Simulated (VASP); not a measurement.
# VIr3 (Pm-3m) in VASP: notebook, part 2 of 2

VASP 6.6.1. Earlier steps stand in the parts before.

### 3 Single point, PBEsol (12.43 Å³/atom)

This run uses another cell than the first one, of 12.43 Å³/atom.

INCAR reads:

```
SYSTEM = VIr3
PREC = Accurate ; ENCUT = 520
EDIFF = 1E-6 ; ISMEAR = 0
SIGMA = 0.1 ; LREAL = .False.
LASPH = .True. ; NELM = 60
ALGO = Normal ; ISIF = 2
LWAVE = .False. ; LCHARG = .True.
GGA = PS ; LELF = .True.
LVHAR = .True. ; NBANDS = 28
```

KPOINTS reads:

```
Automatic mesh
0
Gamma
  12 12 12
  0 0 0
```

POSCAR reads:

```
VIr3
1.0
    3.6767347626      0.0000000000      0.0000000000
    0.0000000000      3.6767347626      0.0000000000
    0.0000000000      0.0000000000      3.6767347626
V Ir
1 3
Direct
    0.0000000000      0.0000000000      0.0000000000
    0.0000000000      0.5000000000      0.5000000000
    0.5000000000      0.0000000000      0.5000000000
    0.5000000000      0.5000000000      0.0000000000
```

Potentials or basis: VASP PAW PBE potentials, release 64 (V_sv, Ir).

The run is started by

```console
cat potpaw_PBE.64/V_sv/POTCAR potpaw_PBE.64/Ir/POTCAR > POTCAR
mpirun -np 1 vasp_std > vasp.out
```

OUTCAR:

```text
SYSTEM = VIr3
   PREC = Accurate
   ENCUT = 520
   EDIFF = 1E-6
   ISMEAR = 0
   LREAL = .False.
   LASPH = .True.
   NELM = 60
   ISIF = 2
   GGA = PS

 ion  position               nearest neighbor table
   1  0.000  0.000  0.000-   2 2.60   3 2.60   4 2.60   2 2.60   3 2.60   2 2.60   4 2.60   2 2.60
                             3 2.60   4 2.60   3 2.60   4 2.60
   2  0.000  0.500  0.500-   1 2.60   3 2.60   4 2.60   1 2.60   4 2.60   1 2.60   3 2.60   1 2.60
                             3 2.60   4 2.60   4 2.60   3 2.60
   3  0.500  0.000  0.500-   1 2.60   2 2.60   4 2.60   1 2.60   4 2.60   2 2.60   4 2.60   4 2.60
                             1 2.60   2 2.60   1 2.60   2 2.60
   4  0.500  0.500  0.000-   1 2.60   2 2.60   3 2.60   2 2.60   3 2.60   1 2.60   3 2.60   3 2.60
                             1 2.60   2 2.60   2 2.60   1 2.60

  LATTYP: Found a simple cubic cell.
 ALAT       =     3.6767347626

  Lattice vectors:

 A1 = (   3.6767347626,   0.0000000000,   0.0000000000)
 A2 = (   0.0000000000,   3.6767347626,   0.0000000000)
 A3 = (   0.0000000000,   0.0000000000,   3.6767347626)

Analysis of symmetry for initial positions (statically):
=====================================================================
 Subroutine PRICEL returns:
 Original cell was already a primitive cell.

 Routine SETGRP: Setting up the symmetry group for a
 simple cubic supercell.

 Subroutine GETGRP returns: Found 48 space group operations
 (whereof 48 operations were pure point group operations)
 out of a pool of 48 trial point group operations.

The static configuration has the point symmetry O_h .

Analysis of symmetry for dynamics (positions and initial velocities):
=====================================================================
 Subroutine PRICEL returns:
 Original cell was already a primitive cell.

 Routine SETGRP: Setting up the symmetry group for a
 simple cubic supercell.

 Subroutine GETGRP returns: Found 48 space group operations
 (whereof 48 operations were pure point group operations)
 out of a pool of 48 trial point group operations.

The dynamic configuration has the point symmetry O_h .

 Subroutine INISYM returns: Found 48 space group operations
 (whereof 48 operations are pure point group operations),
 and found     1 'primitive' translations

----------------------------------------------------------------------------------------

                                     Primitive cell

  volume of cell :      49.7035

  direct lattice vectors                    reciprocal lattice vectors
     3.676734763  0.000000000  0.000000000     0.271980457  0.000000000  0.000000000
     0.000000000  3.676734763  0.000000000     0.000000000  0.271980457  0.000000000
     0.000000000  0.000000000  3.676734763     0.000000000  0.000000000  0.271980457

  length of vectors
     3.676734763  3.676734763  3.676734763     0.271980457  0.271980457  0.271980457

  position of ions in fractional coordinates (direct lattice)
     0.000000000  0.000000000  0.000000000
     0.000000000  0.500000000  0.500000000
     0.500000000  0.000000000  0.500000000
     0.500000000  0.500000000  0.000000000

  ion indices of the primitive-cell ions
   primitive index   ion index
                 1           1
                 2           2
                 3           3
                 4           4

----------------------------------------------------------------------------------------

[... 29 lines left out ...]
  0.250000  0.000000  0.000000      6.000000
  0.333333  0.000000  0.000000      6.000000
  0.416667  0.000000  0.000000      6.000000
[... 16 lines left out ...]
  0.333333  0.333333  0.000000     12.000000
  0.416667  0.333333  0.000000     24.000000
 [... further k-points ...]
   k-points           NKPTS =     84   k-points in BZ     NKDIM =     84   number of bands    NBANDS=     28
   number of dos      NEDOS =    301   number of ions     NIONS =      4
   total plane-waves  NPLWV =  21952
   dimension x,y,z NGX =    28 NGY =   28 NGZ =   28
   dimension x,y,z NGXF=    56 NGYF=   56 NGZF=   56
   ions per type =               1   3
   NGX,Y,Z   is equivalent  to a cutoff of  12.66, 12.66, 12.66 a.u.
   NGXF,Y,Z  is equivalent  to a cutoff of  25.32, 25.32, 25.32 a.u.
 SYSTEM =  VIr3
   PREC   = accura    normal or accurate (medium, high low for compatibility)
   ISTART =      0    job   : 0-new  1-cont  2-samecut
   ICHARG =      2    charge: 1-file 2-atom 10-const
   ISPIN  =      1    spin polarized calculation?
   LNONCOLLINEAR =      F non collinear calculations
   LSORBIT =      F    spin-orbit coupling
   LASPH  =      T    aspherical Exc in radial PAW
   ENCUT  =  520.0 eV  38.22 Ry    6.18 a.u.   6.84  6.84  6.84*2*pi/ulx,y,z
   NELM   =     60;   NELMIN=  2; NELMDL= -5     # of ELM steps
   EDIFF  = 0.1E-05   stopping-criterion for ELM
   LREAL  =      F    real-space projection
   EDIFFG = 0.1E-04   stopping-criterion for IOM
   NSW    =      0    number of steps for IOM
   IBRION =     -1    ionic relax: 0-MD 1-quasi-New 2-CG
   NFREE  =      0    steps in history (QN), initial steepest desc. (CG)
   ISIF   =      2    stress and relaxation
   ISYM   =      2    0-nonsym 1-usesym 2-fastsym
   POTIM  = 0.5000    time-step for ionic-motion
   TEBEG  =    0.0;   TEEND  =   0.0 temperature during run
   PSTRESS=    0.0 pullay stress
   NELECT =      40.0000    total number of electrons
   NUPDOWN=      -1.0000    fix difference up-down
   EMIN   =  10.00;   EMAX   =-10.00  energy-range for DOS
   EFERMI =   0.00;   METHOD = LEGACY
   ISMEAR =     0;   SIGMA  =   0.10  broadening in eV -4-tet -1-fermi 0-gaus
   EFERMI_NEDOS =   21; number of points for ismear=-14 and -15
   IALGO  =     38    algorithm
   IMIX   =      4    mixing-type and parameters
     AMIX     =   0.40;   BMIX     =  1.00
     AMIX_MAG =   1.60;   BMIX_MAG =  1.00
  volume/ion in A,a.u.               =      12.43        83.85
  Fermi-wavevector in a.u.,A,eV,Ry     =   1.522764  2.877606 31.549317  2.318809
  Thomas-Fermi vector in A             =   2.631299
   LORBIT       =      0    0 simple, 1 ext, 2 COOP (PROOUT), +10 PAW based schemes
   GGA     = PS    functional components
   LHFCALC =     F    Hartree Fock is set to
   AEXX    =    0.0000 exact exchange contribution
   IVDW    =     0    specifies the selected vdW correction
   LEPSILON=     F    determine dielectric tensor
   LRPA    =     F    only Hartree local field effects (RPA)
 non-spin polarized calculation
 Gauss-broadening in eV      SIGMA  =   0.10
  energy-cutoff  :      520.00
  volume of cell :       49.70
 maximum number of plane-waves:      1357
 NGX is ok and might be reduce to    28
   NGX = 13   NGY = 13   NGZ = 13

 number of electron      40.0000013 magnetization

 Free energy of the ion-electron system (eV)
  ---------------------------------------------------
  ext. energy  EPLUGINS =         0.00000000
  ---------------------------------------------------
  free energy    TOTEN  =       -40.47476404 eV

  energy without entropy =      -40.46632066  energy(sigma->0) =      -40.47054235

 E-fermi :  12.0342     XC(G=0): -14.5536

 val. band max:       12.0154746781   @ k =   0.2500   0.2500   0.0000
 cond. band min:      12.0478418178   @ k =   0.4167   0.4167   0.1667
 fundamental gap:      0.0323671397
 Fermi energy:        12.0341807787

 k-point     1 :       0.0000    0.0000    0.0000
  band No.  band energies     occupation
      1     -52.5366      2.00000
      2     -26.5140      2.00000
      3     -26.5140      2.00000
      4     -26.5140      2.00000
      5       0.7381      2.00000
      6       3.3671      2.00000
[... 733 lines left out ...]
     27      16.8038      0.00000
     28      18.1702      0.00000

 [... further k-points ...]

------------------------ aborting loop because EDIFF is reached ----------------------------------------

  FORCE on cell =-STRESS in cart. coord.  units (eV):
  Direction    XX          YY          ZZ          XY          YZ          ZX
  --------------------------------------------------------------------------------------
  -------------------------------------------------------------------------------------
  Total       13.3896364     13.3896364     13.3896364      0.0000000      0.0000000     -0.0000000
  in kB      431.6109573    431.6109573    431.6109573      0.0000000      0.0000000     -0.0000000
  external PRESSURE =     431.6109573 kB  Pullay stress =       0.0000000 kB

 VOLUME and BASIS-vectors are now :
 -----------------------------------------------------------------------------
  energy-cutoff  :      520.00
  volume of cell :       49.70
      direct lattice vectors                 reciprocal lattice vectors
     3.676734763  0.000000000  0.000000000     0.271980457  0.000000000  0.000000000
     0.000000000  3.676734763  0.000000000     0.000000000  0.271980457  0.000000000
     0.000000000  0.000000000  3.676734763     0.000000000  0.000000000  0.271980457

 POSITION                                       TOTAL-FORCE (eV/Angst)
 -----------------------------------------------------------------------------------
      0.00000      0.00000      0.00000         0.000000      0.000000      0.000000
      0.00000      1.83837      1.83837         0.000000      0.000000      0.000000
      1.83837      0.00000      1.83837         0.000000      0.000000      0.000000
      1.83837      1.83837      0.00000         0.000000      0.000000      0.000000
 -----------------------------------------------------------------------------------
    total drift:                                0.000000      0.000000      0.000000

  FREE ENERGIE OF THE ION-ELECTRON SYSTEM (eV)
  ---------------------------------------------------
  free  energy   TOTEN  =       -40.4747640376 eV

  energy  without entropy=      -40.4663206584  energy(sigma->0) =      -40.47054235
```

Run time: 78 s. Hardware: 1 thread of AMD EPYC 7R13 (Zen 3), shared host; peak memory 0.2 GiB.

Results:

```
Free energy            : -40.4748 eV
Pressure               : 43.2 GPa
Band gap on the k mesh : zero (bands 20 and 21 overlap by 3.43 eV)
```

Levels at points of the mesh, in eV from the Fermi level:
```csv
k point,band 18,band 19,band 20,band 21,band 22,band 23
"(0.00, 0.00, 0.00)",2.12,2.12,2.35,2.35,2.35,2.45
"(0.50, 0.00, 0.00)",-1.72,-1.66,-0.14,-0.14,0.25,0.26
"(0.50, 0.50, 0.00)",-2.48,-2.48,-1.23,-1.00,0.05,0.32
"(0.50, 0.50, 0.50)",-0.31,-0.31,-0.31,1.62,1.62,1.62
```

Caveat: the cell stands under pressure; the PAW data sets were made with another functional, which shifts forces and pressure a little; spin-orbit coupling is left out, which moves the levels of the heavy elements.

### 4 Relaxation of cell and atoms, PBEsol

This run uses another cell than the first one, of 13.85 Å³/atom.

INCAR reads:

```
ALGO = Fast
EDIFF = 1E-7
EDIFFG = -0.005
ENCUT = 600
GGA = PS
IBRION = 2
ISIF = 3
ISMEAR = 0
LASPH = T
LCHARG = F
LREAL = F
LWAVE = F
NELM = 80
NSW = 100
PREC = Accurate
SIGMA = 0.1
```

KPOINTS reads:

```
k-points
0
Gamma
  12 12 12
```

POSCAR reads:

```
VIr3
1.0
    3.8120000000      0.0000000000      0.0000000000
    0.0000000000      3.8120000000      0.0000000000
    0.0000000000      0.0000000000      3.8120000000
V Ir
1 3
Direct
    0.0000000000      0.0000000000      0.0000000000
    0.0000000000      0.5000000000      0.5000000000
    0.5000000000      0.0000000000      0.5000000000
    0.5000000000      0.5000000000      0.0000000000
```

The run is started by

```console
cat potpaw_PBE.64/V_sv/POTCAR potpaw_PBE.64/Ir/POTCAR > POTCAR
mpirun -np 1 vasp_std > vasp.out
```

Run time: 9.3 min. Hardware: 1 thread of AMD EPYC 7R13 (Zen 3), shared host; peak memory 0.24 GiB.

It converged, with:

| Quantity | Value |
| --- | --- |
| Free energy | -41.0934 eV |
| Relaxed volume | 13.68 Å³/atom |
| Relaxed cell | a = 3.797 Å, b = 3.797 Å, c = 3.797 Å, α = 90.00°, β = 90.00°, γ = 90.00° |
| Space group after relaxing (to 0.1 Å) | Pm-3m (No. 221) |
| Energy gained by relaxing | 2.2 meV/atom |
| Ionic steps | 4 |
| Pressure after relaxing | 0.0 GPa |
| Band gap on the k mesh | zero (bands 20 and 21 overlap by 2.90 eV) |

The path:
```
step  energy change (eV)  largest force (eV/Å)  pressure (GPa)  volume (Å³)
   1              0.0000                0.0000           -4.18        55.39
   2              0.0954                0.0000           15.96        52.55
   3             -0.0088                0.0000           -0.07        54.74
   4             -0.0088                0.0000            0.03        54.72
```

Final structure:
```cif
data_structure
_symmetry_space_group_name_H-M 'P 1'
_symmetry_Int_Tables_number 1
_cell_length_a 3.7966
_cell_length_b 3.7966
_cell_length_c 3.7966
_cell_angle_alpha 90.000
_cell_angle_beta 90.000
_cell_angle_gamma 90.000
_cell_volume 54.72
loop_
_atom_site_label
_atom_site_type_symbol
_atom_site_fract_x
_atom_site_fract_y
_atom_site_fract_z
_atom_site_occupancy
V1 V 0.00000 0.00000 0.00000 1
Ir1 Ir 0.00000 0.50000 0.50000 1
Ir2 Ir 0.50000 0.00000 0.50000 1
Ir3 Ir 0.50000 0.50000 0.00000 1
```

Levels at points of the mesh, in eV from the Fermi level:
```tsv
k point	band 17	band 18	band 19	band 20	band 21	band 22	band 23	band 24
(0.00, 0.00, 0.00)	1.32	1.82	1.82	1.96	1.96	1.96	2.25	2.25
(0.50, 0.00, 0.00)	-1.52	-1.52	-1.44	-0.09	-0.09	0.19	0.27	1.08
(0.50, 0.50, 0.00)	-2.16	-2.13	-2.13	-1.06	-0.90	0.10	0.31	0.31
(0.50, 0.50, 0.50)	-0.45	-0.27	-0.27	-0.27	1.35	1.35	1.35	1.84
```

Caveat: the PAW data sets were made with another functional, which shifts forces and pressure a little; spin-orbit coupling is left out, which moves the levels of the heavy elements.

### 5 The runs side by side

```csv
task,cell,cutoff (eV),gap on the mesh (eV),pressure (GPa)
single point,"a = 3.636 Å, 4 atoms",520,none,63.1
single point,"a = 3.677 Å, 4 atoms",520,none,43.2
relaxation of cell and atoms,"relaxed from a = 3.812 Å, 4 atoms",600,none,0.0
```

Alike in all rows: level PBEsol; potentials or basis VASP PAW PBE potentials, release 64 (V_sv, Ir); no spin polarisation; k mesh 12 × 12 × 12; smearing gaussian 0.1 eV.

Caveats: the PAW data sets were made with another functional, which shifts forces and pressure a little; spin-orbit coupling is left out, which moves the levels of the heavy elements; the cell stands under pressure (at least some runs).

Total energies depend on the potentials used, so only differences within one code and one set of settings carry meaning.

The gap in the log of VASP goes by the Fermi energy; the results here count the filled bands.